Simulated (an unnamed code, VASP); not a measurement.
# MoSe2 in two plane-wave programs

Aim: how closely do two programs agree when they are given the same cell, functional and k mesh? The cell is taken from a series of runs on this material, whose earlier steps may have relaxed, scaled, displaced or heated it; both programs get it as it stands.

Main program and level: unnamed code; plane waves, with VASP 6.6.1 beside it; LDA.

**1. Starting point**

Symmetry: R3m, No. 160, trigonal system. Conventional cell: a = 3.252 Å, b = 3.252 Å, c = 19.064 Å, α = 90.00°, β = 90.00°, γ = 120.00°. Nearest to Mo lie 6 Se at 2.50 Å. Se has 3 Mo at 2.50 Å nearest. Se has 3 Mo at 2.50 Å nearest. Farther neighbours and most contacts between anions are not listed.

Structure file:

```
Mo Se
1.0
     1.62591    0.93872    6.35477
    -1.62591    0.93872    6.35477
     0.00000   -1.87744    6.35477
Mo Se
1 2
Direct
  0.66685 0.66685 0.66685
  0.24660 0.24660 0.24660
  0.42031 0.42031 0.42031
```

**2. VASP: relaxation of cell and atoms, LDA, pair 1**

The relaxed volume is the usual yardstick between codes: in a stiff, nearly cubic crystal its relative difference is about their pressure difference at one cell divided by the bulk modulus.

Lines of VASP's logs that name or quote its potential files are left out.

The input, INCAR:

```
SYSTEM = MoSe2
PREC = Accurate
ENCUT = 500
EDIFF = 1E-07
NELM = 120
ISMEAR = 0
SIGMA = 0.02
LREAL = .FALSE.
ALGO = Normal
GGA = CA
NBANDS = 19
LASPH = .TRUE.
LORBIT = 11
LWAVE = .FALSE.
LCHARG = .FALSE.
ISIF = 3
IBRION = 2
NSW = 80
EDIFFG = -0.005
GGA_COMPAT = .FALSE.
NELMIN = 4
EFERMI = MIDGAP
KPAR = 2
```

The input, POSCAR:

```
MoSe2
1.0
    1.6259140000      0.9387220000      6.3547650000
   -1.6259140000      0.9387220000      6.3547650000
    0.0000000000     -1.8774440000      6.3547650000
Mo Se
1 2
Direct
    0.6668480529      0.6668480529      0.6668480529
    0.2466048181      0.2466048181      0.2466048181
    0.4203142576      0.4203142576      0.4203142576
```

The input, KPOINTS:

```
Automatic mesh
0
Gamma
12 12 12
0 0 0
```

The projector-augmented-wave data sets are Mo_sv and Se (LDA family, release 64).

On the command line:

```
$ mpirun -np 2 vasp_std
```

Numbers of over 12 decimals in the logs are rounded to 6 here.

The program printed:

```text
[banner, memory and clock lines left out]
running    2 mpi-ranks, on    1 nodes
 distrk:  each k-point on    1 cores,    2 groups
 distr:  one band on    1 cores,    1 groups

 POSCAR found type information on POSCAR MoSe
 POSCAR found :  2 types and       3 ions
 LDA part: xc-table for (Slater(with rela. corr.)+CA(PZ))
 , standard interpolation
 POSCAR, INCAR and KPOINTS ok, starting setup
 FFT: planning ... GRIDC
 FFT: planning ... GRID_SOFT
 FFT: planning ... GRID
 WAVECAR not read
 entering main loop
       N       E                     dE             d eps       ncg     rms          rms(c)
DAV:   1     0.190537713215E+03    0.19054E+03   -0.14367E+04  7750   0.124E+03
DAV:   2    -0.156961414841E+02   -0.20623E+03   -0.20163E+03  8499   0.327E+02
DAV:   3    -0.235513776040E+02   -0.78552E+01   -0.77618E+01  8418   0.588E+01
DAV:   4    -0.236322100941E+02   -0.80832E-01   -0.80787E-01  8441   0.604E+00
DAV:   5    -0.236327800754E+02   -0.56998E-03   -0.56995E-03  8465   0.524E-01    0.195E+01
DAV:   6    -0.229630351895E+02    0.66974E+00   -0.70355E+00  7975   0.174E+01    0.525E+00
DAV:   7    -0.227381859305E+02    0.22485E+00   -0.31957E+00  7682   0.108E+01    0.496E+00
DAV:   8    -0.226313692583E+02    0.10682E+00   -0.45065E-01  8389   0.444E+00    0.972E-01
DAV:   9    -0.226301393445E+02    0.12299E-02   -0.20558E-02  8121   0.821E-01    0.353E-01
DAV:  10    -0.226294275206E+02    0.71182E-03   -0.42646E-03  7992   0.487E-01    0.456E-02
DAV:  11    -0.226294290540E+02   -0.15334E-05   -0.23409E-04  8116   0.109E-01    0.315E-02
DAV:  12    -0.226294284708E+02    0.58324E-06   -0.81178E-06  8211   0.195E-02    0.148E-02
DAV:  13    -0.226294297634E+02   -0.12926E-05   -0.13379E-06  7945   0.761E-03    0.629E-03
DAV:  14    -0.226294297231E+02    0.40344E-07   -0.73391E-07  8245   0.578E-03
   1 F= -.22629430E+02 E0= -.22629430E+02  d E =-.226294E+02
[... from here on, the cycles between the ionic steps are left out ...]
   2 F= -.22628197E+02 E0= -.22628197E+02  d E =0.123272E-02
   3 F= -.22629840E+02 E0= -.22629840E+02  d E =-.410279E-03
   4 F= -.22629840E+02 E0= -.22629840E+02  d E =-.410163E-03
   5 F= -.22629868E+02 E0= -.22629868E+02  d E =-.280729E-04
   6 F= -.22629870E+02 E0= -.22629870E+02  d E =-.296897E-04
   7 F= -.22629876E+02 E0= -.22629876E+02  d E =-.661331E-05
   8 F= -.22629881E+02 E0= -.22629881E+02  d E =-.114972E-04
   9 F= -.22629884E+02 E0= -.22629884E+02  d E =-.251460E-05
  10 F= -.22629890E+02 E0= -.22629890E+02  d E =-.918331E-05
 curvature:  -1.06 expect dE=-0.198E-04 dE for cont linesearch -0.486E-05
 ZBRENT: increasing intervall
 opt :   0.6898  next Energy=   -22.629900 (dE=-0.185E-04)
 bond charge predicted
       N       E                     dE             d eps       ncg     rms          rms(c)
DAV:   1    -0.226300420352E+02   -0.15183E-03   -0.39034E-03  7257   0.539E-01    0.104E-01
DAV:   2    -0.226299658000E+02    0.76235E-04   -0.16380E-03  7525   0.274E-01    0.588E-02
DAV:   3    -0.226299034199E+02    0.62380E-04   -0.30781E-04  7705   0.986E-02    0.138E-02
DAV:   4    -0.226298993448E+02    0.40751E-05   -0.26175E-05  7932   0.359E-02    0.104E-02
DAV:   5    -0.226298995583E+02   -0.21357E-06   -0.76647E-07  8238   0.558E-03    0.526E-03
DAV:   6    -0.226298994192E+02    0.13914E-06   -0.79200E-07  7947   0.451E-03    0.811E-04
DAV:   7    -0.226298994194E+02   -0.14916E-09   -0.39835E-08  4020   0.135E-03
  11 F= -.22629899E+02 E0= -.22629899E+02  d E =-.183468E-04
 curvature:  -2.04 expect dE=-0.499E-05 dE for cont linesearch -0.271E-05
 trial: gam=-0.16600 g(F)=  0.383E-06 g(S)=  0.206E-05 ort = 0.156E-04 (trialstep = 0.193E+00)
 search vector abs. value=  0.231E-05
 reached required accuracy - stopping structural energy minimisation
```

Parts of OUTCAR (step 2):

```text
ion  position               nearest neighbor table
   1  0.667  0.667  0.667-   3 2.50   3 2.50   3 2.50   2 2.50   2 2.50   2 2.50
   2  0.247  0.247  0.247-   1 2.50   1 2.50   1 2.50
   3  0.420  0.420  0.420-   1 2.50   1 2.50   1 2.50

  LATTYP: Found a trigonal (rhomboedric) cell.
 ALAT       =     6.6262986300
 COS(alpha) =     0.8795842752

 Subroutine GETGRP returns: Found  6 space group operations
 (whereof  6 operations were pure point group operations)

The static configuration has the point symmetry C_3v.

 Found    189 irreducible k-points:

   k-points           NKPTS =    189   k-points in BZ     NKDIM =    189   number of bands    NBANDS=     19

   dimension x,y,z NGX =    48 NGY =   48 NGZ =   48
   dimension x,y,z NGXF=    96 NGYF=   96 NGZF=   96

   ENCUT  =  500.0 eV  36.75 Ry    6.06 a.u.  12.08 12.08 12.08*2*pi/ulx,y,z

   NELECT =      26.0000    total number of electrons

 k-points in reciprocal lattice and weights: Automatic mesh
   0.00000000  0.00000000  0.00000000       0.001
   0.08333333 -0.00000000 -0.00000000       0.003
   0.16666667 -0.00000000  0.00000000       0.003
   0.25000000  0.00000000 -0.00000000       0.003
   0.33333333  0.00000000  0.00000000       0.003
   0.41666667  0.00000000  0.00000000       0.003
   0.50000000  0.00000000 -0.00000000       0.002
   0.08333333  0.08333333 -0.00000000       0.003
   0.16666667  0.08333333 -0.00000000       0.007
[...]
-0.41666667  0.50000000  0.41666667       0.003
   0.50000000  0.50000000  0.50000000       0.001

 average (electrostatic) potential at core
       1 -75.0001       2 -57.6810       3 -57.6770

 E-fermi :   7.3303

 k-point     1 :       0.0000    0.0000    0.0000
  band No.  band energies     occupation
    ...
      9       4.2971      2.00000
     10       5.3060      2.00000
     11       5.3060      2.00000
     12       5.6336      2.00000
     13       6.2067      2.00000
     14       9.3725      0.00000
     15       9.3725      0.00000
     16       9.8314      0.00000
     17       9.8314      0.00000
     18      12.2564      0.00000
    ...

 k-point     2 :       0.0833   -0.0000   -0.0000
  band No.  band energies     occupation
    ...
      9       4.4020      2.00000
     10       4.8784      2.00000
     11       5.1365      2.00000
     12       5.6510      2.00000
     13       6.3769      2.00000
     14       9.1668      0.00000
     15       9.3140      0.00000
     16       9.5016      0.00000
     17       9.6997      0.00000
     18      12.8376      0.00000
    ...

 k-point     3 :       0.1667   -0.0000    0.0000
  band No.  band energies     occupation
    ...
      9       4.1069      2.00000
     10       4.6917      2.00000
     11       4.7414      2.00000
     12       5.6555      2.00000
     13       6.1774      2.00000
     14       8.4538      0.00000
     15       9.2162      0.00000
     16       9.3274      0.00000
     17       9.8332      0.00000
     18      13.7277      0.00000
    ...

  Total       -0.0060918     -0.0060918     -0.0073602      0.0000000      0.0000000      0.0000000
  in kB       -0.1673068     -0.1673068     -0.2021439      0.0000000      0.0000000      0.0000000
  external PRESSURE =      -0.1789192 kB  Pullay stress =       0.0000000 kB

  energy-cutoff  :      500.00
  volume of cell :       58.34
      direct lattice vectors                 reciprocal lattice vectors
     1.628585955  0.940264654  6.349338474     0.307014805  0.177255059  0.052498908
    -1.628585955  0.940264654  6.349338474    -0.307014805  0.177255059  0.052498908
    -0.000000000 -1.880529308  6.349338474     0.000000000 -0.354510118  0.052498908

 POSITION                                       TOTAL-FORCE (eV/Angst)
 -----------------------------------------------------------------------------------
     -0.00000      0.00000     12.70214         0.000000     -0.000000     -0.001039
     -0.00000      0.00000      4.69413         0.000000      0.000000     -0.001257
     -0.00000      0.00000      8.00935        -0.000000      0.000000      0.002296
 -----------------------------------------------------------------------------------
    total drift:                               -0.000000     -0.000005      0.000025

  FREE ENERGIE OF THE ION-ELECTRON SYSTEM (eV)
  ---------------------------------------------------
  free  energy   TOTEN  =       -22.6298994194 eV

  energy  without entropy=      -22.6298994194  energy(sigma->0) =      -22.62989942

 reached required accuracy - stopping structural energy minimisation

 total charge
# of ion       s       p       d       tot
------------------------------------------
    1        2.284   6.196   4.011  12.490
    2        1.484   2.338   0.069   3.892
    3        1.483   2.340   0.070   3.893
--------------------------------------------------
tot          5.251  10.874   4.150  20.275

[... 3 further parts left out ...]
```

CONTCAR:

```
MoSe2
   1.00000000000000
     1.6285859545362387    0.9402646542351513    6.3493384739214225
    -1.6285859545362387    0.9402646542351513    6.3493384739214225
    -0.0000000000000000   -1.8805293084703025    6.3493384739214225
  Mo              Se
     1     2
Direct
     0.6668486195558353    0.6668486195558353    0.6668486195558353
     0.2464366163678790    0.2464366163678790    0.2464366163678790
     0.4204818926762873    0.4204818926762873    0.4204818926762873
```

This run has no spin polarisation, so a moment on Mo, if there is one, isn't seen. The run keeps the 6 symmetry operations of its start, so it cannot find a distortion of lower symmetry.

**3. The unnamed code: relaxation of cell and atoms, LDA, pair 1**

The unnamed code runs on its default PAW (the set named soft_2) files.

The same cell, functional (in two slightly different forms), mesh and smearing now go to the unnamed code, which takes its cutoff from its data sets.

The input, input.yaml:

```yaml
crystal:
  lattice:
    - [1.6259139455, 0.938722018, 6.3547653561]
    - [-1.6259139455, 0.938722018, 6.3547653561]
    - [0.0, -1.8774435444, 6.3547654287]
  atoms:
    - { symbol: Mo, position: [0.6668479868, 0.6668479868, 0.6668479868] }
    - { symbol: Se, position: [0.2466047999, 0.2466047999, 0.2466047999] }
    - { symbol: Se, position: [0.4203142133, 0.4203142133, 0.4203142133] }
kpoints:
  mp_grid: { grid: [12, 12, 12] }
hamiltonian:
  xc: lda
scf:
  occupations: { method: gaussian, width: 0.02 }
output:
  forces: true
  stress: true
  eigenvalues: true
relax:
  adjacent_minimum: "off"
  f_tol: 0.005
  max_steps: 80
  cell: { stress_tol: 0.05 }
```

On the command line:

```
$ dft run input.yaml --threads 4 --pin off --max-ram 8192MiB --backend cpu --events-out ev --progress --plain --runs-dir out
```

The program printed:

```text
basis.fft_grid_basis auto: the FFT boxes are laid along the combinations [[1, 0, -1], [0, 1, -1], [0, 0, 1]] of the cell's own vectors, 3.252, 3.252 and 6.626 Å long. The dense box has 24×24×45 points. Along the cell's own vectors, as sized, it would have 45×45×45, 3.52 times as many. Of the 6 symmetry operations that the crystal satisfies within crystal.symmetry.tolerance (time reversal apart; of a slab, those that  [...]
Engine: dft, aarch64-unknown-linux-gnu
Pseudopotentials: kind: paw
Pseudopotential: Mo, paw, valence charge 14, recommended cutoff 420 eV (normal), Mo.paw
Pseudopotential: Se, paw, valence charge 16, recommended cutoff 420 eV (normal), Se.paw
Functional definition: SPW92
  exchange = slater_x
  correlation = pw_c
Crystal: 3 atoms, lattice volume = 58.195 Å³
Basis set: ecut = 420 eV, 1173 PW (Γ), FFT grids on a1−a3, a2−a3, a3
Bands: 28, of which v1, the nominal top of the filled ones, is band 23 counted from 1 (22 counted from 0)
Symmetry: 6 space group operations
Space group: R3m (ITA 160), of the structure as read, at distance tolerance 3.9e-5 Å
k-points: 189 of 1728 (time reversal used)
Non-local potential: Mo, projectors of the file, l = 0: 3, l = 1: 2, l = 2: 2, l = 3: 1
Non-local potential: Se, projectors of the file, l = 0: 2, l = 1: 2, l = 2: 3, l = 3: 1
PAW form: soft (Blöchl's): semilocal exchange-correlation on the pseudo side does not see the compensation charge
PAW frozen core: Mo, regenerated for the run's functional, and the local potential with it (the file was generated under x = pbe(κ = 0.804, μ = 0.219515), c = pbe(β = 0.066725))
PAW frozen core: Se, regenerated for the run's functional, and the local potential with it (the file was generated under x = pbe(κ = 0.804, μ = 0.219515), c = pbe(β = 0.066725))
PAW one-centre angular grid: Mo, 590 points (default); XC on 64 Gauss nodes
PAW one-centre angular grid: Se, 590 points (default); XC on 64 Gauss nodes
Initial density: superposition of atomic densities (neutral atoms: chi_scale 0, normalization atom), corrected by the library's trained network
Initial wavefunctions: pseudopotential atomic-orbital guess
Functional: x = slater, c = lda
SCF iter   1: F=—  HF=-15611.558925 eV  |F-HF|=—  |Δ(HF+E_count)|=         —  Δρ=7.80e-3  dr2=2.51e-2  ethr=1.77e-3  ⟨swp⟩=6.1  Hψ=21323  notcnv=0
preconditioner: auto → Resta (q_TF=auto, 2.623 Å⁻¹)  ε∞=6.5  [insulator: Δε(μ)=0.792 eV  Ē_g=8.792 eV  σ=0.020 eV  W_gap=1.00  n_scr=22 (ndim 8)  ℏωp=20.7 eV  f_vac=0.031  D(μ)=0.00/eV (n_scr^D=0)  ε∞_Penn≈6.5]
SCF iter   2: F=—  HF=-15611.557966 eV  |F-HF|=—  |Δ(HF+E_count)|=   9.59e-4  Δρ=3.95e-3  dr2=4.81e-3  ethr=5.46e-5  ⟨swp⟩=2.0  Hψ=8534  notcnv=0  defer=189
SCF iter   3: F=—  HF=-15611.557834 eV  |F-HF|=—  |Δ(HF+E_count)|=   1.32e-4  Δρ=2.14e-3  dr2=1.27e-3  ethr=1.05e-5  ⟨swp⟩=2.5  Hψ=7452  notcnv=0  defer=189
SCF iter   4: F=—  HF=-15611.557841 eV  |F-HF|=—  |Δ(HF+E_count)|=   7.14e-6  Δρ=2.74e-4  dr2=2.44e-5  ethr=2.76e-6  ⟨swp⟩=2.0  Hψ=6269  notcnv=0  defer=189
SCF iter   5: F=—  HF=-15611.557841 eV  |F-HF|=—  |Δ(HF+E_count)|=   6.20e-7  Δρ=1.02e-4  dr2=5.70e-6  ethr=5.31e-8  ⟨swp⟩=2.0  Hψ=8876  notcnv=0  defer=189
SCF iter   6: F=—  HF=-15611.557841 eV  |F-HF|=—  |Δ(HF+E_count)|=   6.85e-7  Δρ=1.59e-5  dr2=2.39e-7  ethr=1.24e-8  ⟨swp⟩=2.2  Hψ=8724  notcnv=0  defer=189
SCF iter   7: F=-15611.557841 eV  HF=-15611.557841 eV  |F-HF|=8.64e-9  |Δ(HF+E_count)|=   9.24e-9  Δρ=4.70e-6  dr2=2.59e-8  ethr=2.17e-10  ⟨swp⟩=7.8  Hψ=21702  notcnv=0
SCF 1 converged in 7 iterations: F = -15611.557841 eV  dr2 = 2.59e-8
  greatest PAW one-centre occupation: 1.000 electrons in one spin orbital (limit 2), on the Se atom at site 1 (counted from 0), in its partial waves of l = 2
relax step   1: F+E_penalty+E_count = -15611.55784064 eV  Δ(F+E_penalty+E_count) = +0.000e0 eV  max|allowed force component| = 8.778e-3 eV/Å  Δτ_max = 0.0000 Å  P = -0.014 GPa  Ω = 58.195 Å³  (7 SCF iters, dr2 threshold 1.00e-7 eV, accepted)
[...]
relax step   2: F+E_penalty+E_count = -15611.55782367 eV  Δ(F+E_penalty+E_count) = +1.697e-5 eV  max|allowed force component| = 1.629e-2 eV/Å  Δτ_max = 0.0002 Å  P = -0.034 GPa  Ω = 58.225 Å³  energy of the carried Pulay correction = -5.654e-6 eV  (5 SCF iters, dr2 threshold 4.58e-8 eV, rejected (line search))
[...]
relax step   3: F+E_penalty+E_count = -15611.55787023 eV  Δ(F+E_penalty+E_count) = -2.959e-5 eV  max|allowed force component| = 1.061e-3 eV/Å  Δτ_max = 0.0004 Å  P = +0.003 GPa  Ω = 58.183 Å³  energy of the carried Pulay correction = +2.225e-6 eV  (8 SCF iters, accepted)
[...]
relax step   4: F+E_penalty+E_count = -15611.55786850 eV  Δ(F+E_penalty+E_count) = +1.722e-6 eV  max|allowed force component| = 1.065e-3 eV/Å  Δτ_max = 0.0000 Å  P = +0.003 GPa  Ω = 58.183 Å³  stress off target by 3.55e-2 GPa  SCF on the basis re-selected at this cell (its energy is not comparable with the rows above)  (4 SCF iters)
basis re-selected at this cell: Δ(F+E_penalty+E_count) = +1.722e-6 eV, ΔP = +0.000 GPa vs the last step (what re-selecting the basis moved, of the pressure what is left beyond the Pulay correction that the steps carried, after the strain that the cell walked since its last selection, with what the two solves' SCF thresholds leave and, on support functions, any second-order correction that the steps lacked; it is no m [...]
SCF converged after 4 iterations
Free energy (F): -15611.557869 eV
Harris-Foulkes:  -15611.557869 eV  (|F-HF|=1.46e-11)
Internal energy: -15611.557869 eV  (E = F + TS)
E sigma→0 (E₀):  -15611.557869 eV
Fermi energy:    13.293374 eV
--- Per-component energies (eV) ---
  E_band       = -799.462493
  E_kinetic    = 683.557296
  E_local      = -5758.634588  (includes V_loc(G=0)·N_el)
  E_nonlocal   = -1029.566560
  E_hartree    = 2727.366646
  E_xc         = -391.814570
  E_vxc        = -428.502653  (∫ρ·V_xc dr)
  E_paw        = -6743.729588  (= ΣΔE_a)
  E_vpaw       = 278.952029  (= ΣTr[D̂ρ^β])
  E_aug_tail   = -0.001202  (compensation charges beyond the density's cutoff)
  E_ewald      = -5103.642843
  E_core_change = 4.907541  (= ΣΔE_core)
  E_smearing   = -0.000000  (= −TS)
  E_closure    = -0.000000  (closes the sum)
  Σ components = -15611.557869   (vs F -15611.557869, Δ=0.00e0)
--- Forces (eV/Å), atoms counted from 1 ---
  atom   1  Mo     0.00000000     0.00000000     0.00009080
  atom   2  Se     0.00000000    -0.00000000    -0.00106560
  atom   3  Se    -0.00000000     0.00000000     0.00097441
  max |Σ_I F_I| component: 3.92e-7 eV/Å
--- Stress (GPa, compression-positive) ---
        0.021653       0.000000       0.000000
        0.000000       0.021653      -0.000000
        0.000000      -0.000000      -0.035534
  P = ⅓ Tr σ = 0.0026 GPa (0.026 kbar)
--- Band table (eV; the first three rows and the last of 189) ---
  k-point 0: bands = [... 19 lower, 11.2724, 11.2724, 11.5975, 12.1510, 15.3523, 15.3523, 15.8074, 15.8074, ... 1 higher]
  k-point 1: bands = [... 19 lower, 10.8394, 11.1022, 11.6148, 12.3262, 15.1446, 15.2869, 15.4818, 15.6753, ... 1 higher]
  k-point 2: bands = [... 19 lower, 10.6547, 10.7054, 11.6187, 12.1299, 14.4235, 15.1915, 15.3025, 15.8144, ... 1 higher]
  k-point 188: bands = [... 19 lower, 10.2364, 11.3108, 11.3108, 12.8977, 15.5102, 15.5102, 15.6064, 15.6064, ... 1 higher]
--- Relaxed structure (3 steps of the walk, 2 accepted, 1 SCFs on fresh bases) ---
  F+E_penalty+E_count = -15611.55786850 eV   max|allowed force component| = 1.065e-3 eV/Å   (the final SCF, on the basis selected at the relaxed cell)
  cell:  # Å, volume = 58.1830 Å³
    - [1.626354, 0.938976, 6.350027]
    - [-1.626354, 0.938976, 6.350027]
    - [0, -1.877952, 6.350027]
  atoms:
    - { symbol: Mo, position: [0.666846, 0.666846, 0.666846] }
    - { symbol: Se, position: [0.246588, 0.246588, 0.246588] }
    - { symbol: Se, position: [0.420333, 0.420333, 0.420333] }
```

Wall time 22 s (4 threads of Arm Neoverse V2, shared host); peak memory 0.54 GiB.

**4. Side by side**

Known differences besides the potentials themselves: the two LDA forms differ slightly; the data sets hold 46 valence electrons in the unnamed code (on its default PAW (the set named soft_2) files) and 26 in VASP; the cutoff is 420 eV in the unnamed code and 500 eV in VASP; VASP's log shows a relativistic correction to its local exchange, the unnamed code's none; the unnamed code adds a Pulay correction to the stress that steers its cell, VASP none. Total energies have different zeros and are not compared.

Both answers:

```
                                         quantity  unnamed  VASP  difference
                                      volume (Å³)   58.18  58.34     -0.26 %
edge a after relaxation, in the typed setting (Å)   6.622  6.622     +0.00 %
```

(Part 1 of 2 ends here.)

[Lines on the potential files, build, host, timing and source positions are cut from VASP's logs without a mark.]

[Logs are printed without paths, hosts, clocks, repeated set-up lines and the standing remarks that a program may print on its own settings, such as how far it seeks lower states.]

[Hosts, paths, dates, database ids (printed as entryN), source tags and the programs' standing remarks are cut or masked in the printed files.]

[VASP runs that did not converge can be left out without a line of their own.]
